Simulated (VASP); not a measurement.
Input of a VASP 6.6.1 run:

File INCAR:

```
SYSTEM = Cu3Pd
ALGO = Normal
EDIFF = 1E-6
ENCUT = 520
GGA = PS
ISIF = 2
ISMEAR = -1
LASPH = .True.
LCHARG = .False.
LREAL = .False.
LWAVE = .False.
NBANDS = 30
NELM = 60
PREC = Accurate
SIGMA = 0.05
```

File KPOINTS:

```
k-points
0
Gamma
  11 11 11
  0 0 0
```

POSCAR

```
Cu3Pd
1.0
    3.6230600000      0.0000000000      0.0000000000
    0.0000000000      3.6230600000      0.0000000000
    0.0000000000      0.0000000000      3.6590000000
Cu Pd
3 1
Direct
    0.0000000000      0.5000000000      0.5000000000
    0.5000000000      0.0000000000      0.5000000000
    0.5000000000      0.5000000000      0.0000000000
    0.0000000000      0.0000000000      0.0000000000
```

Potentials or basis: VASP PAW PBE potentials, release 64 (Cu, Pd).

The run is started by

```bash
$ cat potpaw_PBE.64/Cu/POTCAR potpaw_PBE.64/Pd/POTCAR > POTCAR
$ mpirun -np 1 vasp_std > vasp.out
```

Problem. Estimate the pressure.

Solution. 3.5 GPa.

Problem. Estimate the band gap on the k mesh.

Solution. Zero (an odd number of electrons rules out a gap without spin polarisation).

Stress tensor (GPa, compression positive):
```
3.78 0.00 0.00
0.00 3.78 0.00
0.00 0.00 3.07
```

Caveat: the cell differs from its parent crystal (equal xx and yy strain of -2 %); the cell stands under pressure; the PAW data sets were made with another functional, which shifts forces and pressure a little.

Timing: the PBEsol single point behind this (4 atoms in its input) took 4.8 min of wall time on one MPI rank of Intel Xeon 8259CL. The host was shared with other jobs, which can slow a run.
